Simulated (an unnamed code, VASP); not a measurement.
# CdSe in two plane-wave programs, part 2 of 2

Wanted: the spread between two codes on one cell, functional and k mesh. The cell is taken from a series of runs on this material, whose earlier steps may have relaxed, scaled, displaced or heated it; both programs get it as it stands.

VASP 6.6.1 and the unnamed code.

So far. Step 2 (VASP: single point, HF with an exact-exchange share of …): The run ends at a pressure of 6.41 GPa.

### Step 3. The unnamed code: single point, HF with an exact-exchange share of 1

Level of this step: the unnamed code beside VASP: Kohn-Sham DFT, plane waves, HF (unnamed code).

The unnamed code runs on its PAW soft_1 files.

The same cell, functional and mesh now go to the unnamed code, which takes its cutoff from its data sets.

File input.yaml:

```yaml
crystal:
  lattice:
    - [0.0, 3.025, 3.025]
    - [3.025, 0.0, 3.025]
    - [3.025, 3.025, 0.0]
  atoms:
    - { symbol: Cd, position: [0.0, 0.0, 0.0] }
    - { symbol: Se, position: [0.75, 0.75, 0.75] }
kpoints:
  mp_grid: { grid: [4, 4, 4] }
  band_path:
    path:
      - [0.0, 0.0, 0.0]
      - [-0.5, -0.5, 0.0]
      - [-0.375, -0.375, 0.25]
      - [-0.375, 0.0, 0.375]
      - [0.0, 0.0, 0.5]
      - [-0.5, -0.25, 0.25]
    npoints: 1
hamiltonian:
  xc: hf
  pseudopotentials: { kind: paw, paw: { folder: soft_1 } }
scf:
  occupations: { method: fixed }
  n_extra_bands: 4
output:
  eigenvalues: true
```

Launch:

```
$ dft run input.yaml --threads 3 --pin off --max-ram 92160MiB --backend cuda --events-out ev --progress --plain --runs-dir out --devices 1 --max-vram 13GiB
```

Numbers of over 12 decimals in the logs are rounded to 6 here.

The program printed:

```text
scf.n_extra_bands = 4 over 18 filled bands (N_el = 36.0): the run solves 22 bands
GPUs: using 1 of 1 available (devices: 1).
Engine: dft, x86_64-unknown-linux-gnu
Pseudopotentials: kind: paw
Pseudopotential: Cd, paw, valence charge 20, recommended cutoff 420 eV (normal), soft_1/Cd.paw
Pseudopotential: Se, paw, valence charge 16, recommended cutoff 420 eV (normal), soft_1/Se.paw
Functional definition: HF
  exchange = exact_x
  correlation = 0
davidson cushion auto → on  (no smearing: the cushion is to keep the highest requested band from converging to the state above it; pin scf.eigensolver.cushion to override)
device memory: the entry about to start is reckoned to put 1.0 GiB on a device that reports 49.7 GiB free (of which the cap on the GPU budget leaves the run 13.0 GiB)
GPU FFT provider: cuFFT
GPU libraries: cuBLAS 13.8.2, cuFFT 12.4.0, cuSOLVER 12.3.4
Crystal: 2 atoms, lattice volume = 55.361 Å³
Basis set: ecut = 420 eV, 1067 PW (Γ)
Bands: 22, of which v1, the nominal top of the filled ones, is band 18 counted from 1 (17 counted from 0)
Symmetry: 24 space group operations
Space group: F-43m (ITA 216), of the structure as read, at distance tolerance 3.8e-5 Å
k-points: 8 of 64 (time reversal used)
Non-local potential: Cd, projectors of the file, l = 0: 3, l = 1: 2, l = 2: 2, l = 3: 1
Non-local potential: Se, projectors of the file, l = 0: 2, l = 1: 2, l = 2: 3, l = 3: 1
PAW form: soft (Blöchl's): semilocal exchange-correlation on the pseudo side does not see the compensation charge
PAW frozen core: Cd, regenerated for the run's functional, and the local potential with it (the file was generated under x = pbe(κ = 0.804, μ = 0.219515), c = pbe(β = 0.066725))
PAW frozen core: Se, regenerated for the run's functional, and the local potential with it (the file was generated under x = pbe(κ = 0.804, μ = 0.219515), c = pbe(β = 0.066725))
PAW one-centre angular grid: Cd, 590 points (default); XC on 64 Gauss nodes
PAW one-centre angular grid: Se, 590 points (default); XC on 64 Gauss nodes
Initial density: superposition of atomic densities (chi_scale 0.1, normalization cell, long waves kept (reshape's long-wave potential 0.00 eV rms))
Initial wavefunctions: pseudopotential atomic-orbital guess
GPU buffer pool allocated for 27000 grid points (all kernels)
GPU transforms: local potential and band sums: pruned to the plane-wave sphere, on 30×30×30
Functional: x = pbe(κ = 0.804, μ = 0.219515), c = none, warm-up for x = 0 pbe(κ = 0.804, μ = 0.219515) + 1 exact, c = none
SCF iter   1: F=—  HF=-13609.767855 eV  |F-HF|=—  |Δ(HF+E_count)|=         —  Δρ=4.46e-2  dr2=1.06e0  ethr=1.00e-1  ⟨swp⟩=6.0  Hψ=522  notcnv=0
preconditioner: auto → none  [insulator: Δε(μ)=0.309 eV  Ē_g=12.803 eV  n_scr=14 (ndim 8)  ℏωp=21.2 eV  f_vac=0.159]
SCF iter   2: F=—  HF=-13609.453257 eV  |F-HF|=—  |Δ(HF+E_count)|=   3.15e-1  Δρ=1.98e-2  dr2=1.63e-1  ethr=2.94e-3  ⟨swp⟩=3.8  Hψ=504  notcnv=0
SCF iter   3: F=—  HF=-13609.405809 eV  |F-HF|=—  |Δ(HF+E_count)|=   4.74e-2  Δρ=9.13e-3  dr2=2.56e-2  ethr=4.51e-4  ⟨swp⟩=3.8  Hψ=499  notcnv=0
iter 4 solved again at ethr=1.34e-6 eV; its pass at ethr=7.12e-5 eV (dr2=4.82e-4 eV) is discarded
SCF iter   4: F=—  HF=-13609.401287 eV  |F-HF|=—  |Δ(HF+E_count)|=   4.52e-3  Δρ=1.26e-3  dr2=4.62e-4  ethr=1.34e-6  ⟨swp⟩=3.8  Hψ=896  notcnv=0
SCF iter   5: F=-13609.401455 eV  HF=-13609.401437 eV  |F-HF|=1.87e-5  |Δ(HF+E_count)|=   1.49e-4  Δρ=2.32e-4  dr2=1.21e-5  ethr=1.28e-6  ⟨swp⟩=3.0  Hψ=478  notcnv=0
SCF 1 stopped early in 5 iterations: F = -13609.401455 eV  dr2 = 1.21e-5
  greatest PAW one-centre occupation: 1.000 electrons in one spin orbital (limit 2), on the Cd atom at site 0 (counted from 0), in its partial waves of l = 0
device memory: the entry about to start is reckoned to put 1.7 GiB on a device that reports 50.7 GiB free (of which the cap on the GPU budget leaves the run 13.0 GiB)
GPU FFT provider: cuFFT
GPU libraries: cuBLAS 13.8.2, cuFFT 12.4.0, cuSOLVER 12.3.4
Initial density: handed on by an earlier stage of this run
Initial wavefunctions: those handed on with the density
GPU buffer pool allocated for 27000 grid points (all kernels)
GPU transforms: local potential and band sums: pruned to the plane-wave sphere, on 30×30×30
Functional: x = 0 pbe(κ = 0.804, μ = 0.219515) + 1 exact, c = none
Exchange kernel: α = 1.0000, full range, Wigner–Seitz truncation, v(0) = 8056.9291 eV·Å³, q-mesh 4×4×4, nearest image of the exchange supercell L = 17.11 Å, pair-density grid 18×18×18, without the augmentation charges, whose exchange is taken in its separable form by FFT convolution over the k-point mesh (sized by the pseudopotential files, 24×24×24 at the most), smooth part of the exact exchange by density-matrix convolution in up to 1.47 GiB of GPU memory as planned if the GPU has room (build and FFT work areas not counted)
Frozen-core exchange: fock
SCF iter   1: F=—  HF=-13628.485333 eV  |F-HF|=—  |Δ(HF+E_count)|=         —  Δρ=1.59e-2  dr2=9.30e-2  ethr=3.37e-7  ⟨swp⟩=7.0  Hψ=964  notcnv=0
preconditioner: auto → none  [insulator: Δε(μ)=6.717 eV  Ē_g=22.955 eV  n_scr=14 (ndim 8)  ℏωp=21.2 eV  f_vac=0.199]
SCF iter   2: F=—  HF=-13628.395782 eV  |F-HF|=—  |Δ(HF+E_count)|=   8.96e-2  Δρ=5.64e-3  dr2=1.06e-1  ethr=3.37e-7  ⟨swp⟩=4.0  Hψ=741  notcnv=0
[...]
Frozen-core exchange: fock
SCF iter   1: F=—  HF=-13628.816039 eV  |F-HF|=—  |Δ(HF+E_count)|=         —  Δρ=6.65e-4  dr2=1.04e-4  ethr=1.91e-4  ⟨swp⟩=3.0  Hψ=412  notcnv=0
preconditioner: auto → none  [insulator: Δε(μ)=7.747 eV  Ē_g=22.951 eV  n_scr=14 (ndim 8)  ℏωp=21.2 eV  f_vac=0.210]
SCF iter   2: F=—  HF=-13628.816344 eV  |F-HF|=—  |Δ(HF+E_count)|=   3.05e-4  Δρ=4.01e-4  dr2=5.16e-5  ethr=1.66e-7  ⟨swp⟩=4.4  Hψ=719  notcnv=0
iter 3 solved again at ethr=1.01e-8 eV; its pass at ethr=1.12e-7 eV (dr2=3.62e-6 eV) is discarded
SCF iter   3: F=—  HF=-13628.816345 eV  |F-HF|=—  |Δ(HF+E_count)|=   1.37e-6  Δρ=9.83e-5  dr2=3.83e-6  ethr=1.01e-8  ⟨swp⟩=2.0  Hψ=927  notcnv=0
SCF iter   4: F=-13628.816344 eV  HF=-13628.816344 eV  |F-HF|=4.18e-7  |Δ(HF+E_count)|=   1.03e-6  Δρ=2.84e-5  dr2=6.52e-7  ethr=9.90e-9  ⟨swp⟩=4.0  Hψ=513  notcnv=0
SCF 3 stopped early in 4 iterations: F = -13628.816344 eV  dr2 = 6.52e-7
hybrid outer 2: dexx = +3.947e-4 eV, tail = 1.12e-4 eV, Δε = 6.57e-2 eV (about 1.01e-2 eV left of the loop's levels)
GPU FFT provider: cuFFT
GPU libraries: cuBLAS 13.8.2, cuFFT 12.4.0, cuSOLVER 12.3.4
GPU buffer pool allocated for 27000 grid points (all kernels)
GPU transforms: local potential and band sums: pruned to the plane-wave sphere, on 30×30×30
Exchange kernel: α = 1.0000, full range, Wigner–Seitz truncation, v(0) = 8056.9291 eV·Å³, q-mesh 4×4×4, nearest image of the exchange supercell L = 17.11 Å, pair-density grid 18×18×18, without the augmentation charges, whose exchange is taken in its separable form by FFT convolution over the k-point mesh (sized by the pseudopotential files, 24×24×24 at the most), smooth part of the exact exchange by density-matrix convolution in up to 1.47 GiB of GPU memory as planned if the GPU has room (build and FFT work areas not counted)
Frozen-core exchange: fock
SCF iter   1: F=—  HF=-13628.816495 eV  |F-HF|=—  |Δ(HF+E_count)|=         —  Δρ=7.26e-5  dr2=1.73e-6  ethr=1.56e-6  ⟨swp⟩=2.4  Hψ=395  notcnv=0
preconditioner: auto → none  [insulator: Δε(μ)=7.748 eV  Ē_g=22.948 eV  n_scr=14 (ndim 8)  ℏωp=21.2 eV  f_vac=0.210]
SCF iter   2: F=—  HF=-13628.816500 eV  |F-HF|=—  |Δ(HF+E_count)|=   4.87e-6  Δρ=5.70e-5  dr2=8.80e-7  ethr=3.11e-9  ⟨swp⟩=4.2  Hψ=721  notcnv=0
SCF iter   3: F=-13628.816500 eV  HF=-13628.816500 eV  |F-HF|=1.24e-7  |Δ(HF+E_count)|=   8.37e-8  Δρ=1.39e-5  dr2=1.46e-7  ethr=2.03e-9  ⟨swp⟩=3.4  Hψ=531  notcnv=0  defer=1
SCF 4 stopped early in 3 iterations: F = -13628.816500 eV  dr2 = 1.46e-7
hybrid outer 3: dexx = +6.620e-6 eV, tail = 1.09e-6 eV, Δε = 7.95e-3 eV (about 1.57e-3 eV left of the loop's levels)
GPU FFT provider: cuFFT
GPU libraries: cuBLAS 13.8.2, cuFFT 12.4.0, cuSOLVER 12.3.4
GPU buffer pool allocated for 27000 grid points (all kernels)
GPU transforms: local potential and band sums: pruned to the plane-wave sphere, on 30×30×30
Exchange kernel: α = 1.0000, full range, Wigner–Seitz truncation, v(0) = 8056.9291 eV·Å³, q-mesh 4×4×4, nearest image of the exchange supercell L = 17.11 Å, pair-density grid 18×18×18, without the augmentation charges, whose exchange is taken in its separable form by FFT convolution over the k-point mesh (sized by the pseudopotential files, 24×24×24 at the most), smooth part of the exact exchange by density-matrix convolution in up to 1.47 GiB of GPU memory as planned if the GPU has room (build and FFT work areas not counted)
Frozen-core exchange: fock
SCF iter   1: F=—  HF=-13628.816501 eV  |F-HF|=—  |Δ(HF+E_count)|=         —  Δρ=8.71e-6  dr2=1.50e-8  ethr=1.52e-8  ⟨swp⟩=2.9  Hψ=401  notcnv=0
preconditioner: auto → none  [insulator: Δε(μ)=7.749 eV  Ē_g=22.947 eV  n_scr=14 (ndim 8)  ℏωp=21.2 eV  f_vac=0.210]
SCF iter   2: F=-13628.816501 eV  HF=-13628.816501 eV  |F-HF|=3.49e-9  |Δ(HF+E_count)|=   1.20e-8  Δρ=4.01e-6  dr2=5.13e-9  ethr=3.16e-11  ⟨swp⟩=4.2  Hψ=684  notcnv=0
SCF 5 converged in 2 iterations: F = -13628.816501 eV  dr2 = 5.13e-9
hybrid outer 4: dexx = +3.105e-8 eV, tail = 2.09e-8 eV, Δε = 1.44e-3 eV (about 4.29e-4 eV left of the loop's levels)
the search or the solves at the SCF's close seem to have found levels that the self-consistency loop had missed (the run counts 1). By its estimate they hold under 1e-12 electrons; where the run keeps them, the occupations were computed again with them
device memory: the entry about to start is reckoned to put 0.4 GiB on a device that reports 57.3 GiB free (of which the cap on the GPU budget leaves the run 13.0 GiB)
NSCF: frozen V_eff on 6 k-points
hybrid SCF converged: 4 outer / 15 inner (+5 warm-up), last move |dexx| = 3.11e-8 eV, tail = 2.09e-8 eV
Stability not checked: this state was not tested for a lower state beside it, because the functional holds exact exchange (a hybrid, or Hartree-Fock), whose exchange loop this test does not read (fock_operator; see scf.lower_state_search)
Free energy (F): -13628.816501 eV
Frozen-core exchange: fock
Harris-Foulkes:  -13628.816501 eV  (|F-HF|=3.49e-9)
Internal energy: -13628.816501 eV  (E = F + TS)
E sigma→0 (E₀):  -13628.816501 eV
Fermi energy:    4.886019 eV
--- Per-component energies (eV) ---
  E_band       = -1317.858614
  E_kinetic    = 553.983476
  E_local      = -6578.611149  (includes V_loc(G=0)·N_el)
  E_nonlocal   = -252.095021
  E_hartree    = 3217.975524
  E_xc         = 0.000000
  E_vxc        = 0.000000  (∫ρ·V_xc dr)
  E_exx        = -689.930178  (= α·E_x^exact, valence–valence)
  E_paw        = -5684.057052  (= ΣΔE_a)
  E_vpaw       = -97.226126  (= ΣTr[D̂ρ^β])
  E_aug_tail   = -0.000048  (compensation charges beyond the density's cutoff)
  E_ewald      = -4190.068988
  E_core_change = -6.013064  (= ΣΔE_core)
  E_smearing   = -0.000000  (= −TS)
  E_closure    = 0.000000  (closes the sum)
  Σ components = -13628.816501   (vs F -13628.816501, Δ=-1.82e-12)
--- Band table (eV; the first three rows and the last of 8) ---
  k-point 0: bands = [... 14 lower, -7.6792, 4.8860, 4.8860, 4.8860, 12.6350, 18.1963, 18.1963, 18.1963]
  k-point 1: bands = [... 14 lower, -7.6803, 1.7148, 4.3745, 4.3745, 14.4143, 18.2108, 18.8045, 18.8045]
  k-point 2: bands = [... 14 lower, -7.1594, -0.7597, 3.9104, 3.9104, 14.5282, 18.5717, 18.5717, 19.6517]
  k-point 7: bands = [... 14 lower, -6.8540, -0.0138, 1.8598, 2.0975, 16.7012, 18.1058, 19.0043, 19.4507]
```

Wall time 15 s (1 × NVIDIA H100 80GB HBM3 (shared by up to 6 runs) with 3 threads of AMD EPYC 7R13 (Zen 3), shared host); peak memory 1.1 GiB.

### Step 4. Differences

Known differences besides the potentials themselves: exact exchange at q = 0 is treated differently, which shows on coarse meshes; VASP keeps PBE cores, the unnamed code makes them for the functional; fixed occupations in the unnamed code, narrow Gaussian smearing in VASP; the data sets hold 36 valence electrons in the unnamed code (on its PAW soft_1 files) and 18 in VASP; the cutoff is 420 eV in the unnamed code and 400 eV in VASP; VASP takes a coarser grid for exact exchange (PRECFOCK = Fast). Total energies have different zeros and are not compared.

Both answers:

```
              quantity  unnamed  VASP  difference
gap on the k mesh (eV)   7.749  7.877      -0.128
```

A gap on the mesh is an upper bound, since the band edges may lie between its points.

### Step 5. Summary of results

```
difference in gap on the k mesh (single point, HF with an exact-exchange share of 1) : -0.13 eV
```

The difference in gap on the k mesh is -0.13 eV (single point, HF with an exact-exchange share of 1), beyond the 0.08 eV picked in this series as the mark of a large difference. The data sets hold unlike numbers of valence electrons (36 in the unnamed code and 18 in VASP), so part of the differences may come from the potentials. What causes the difference of the single point, HF with an exact-exchange share of 1 pair stays open here. How closely two codes agree says nothing of how well the functional describes the real material.

[Lines on the potential files, build, host, timing and source positions are cut from VASP's logs without a mark.]

[Logs are printed without paths, hosts, clocks, repeated set-up lines and the standing remarks that a program may print on its own settings, such as how far it seeks lower states.]

[Hosts, paths, dates, database ids (printed as entryN), source tags and the programs' standing remarks are cut or masked in the printed files.]

[VASP runs that did not converge can be left out without a line of their own.]
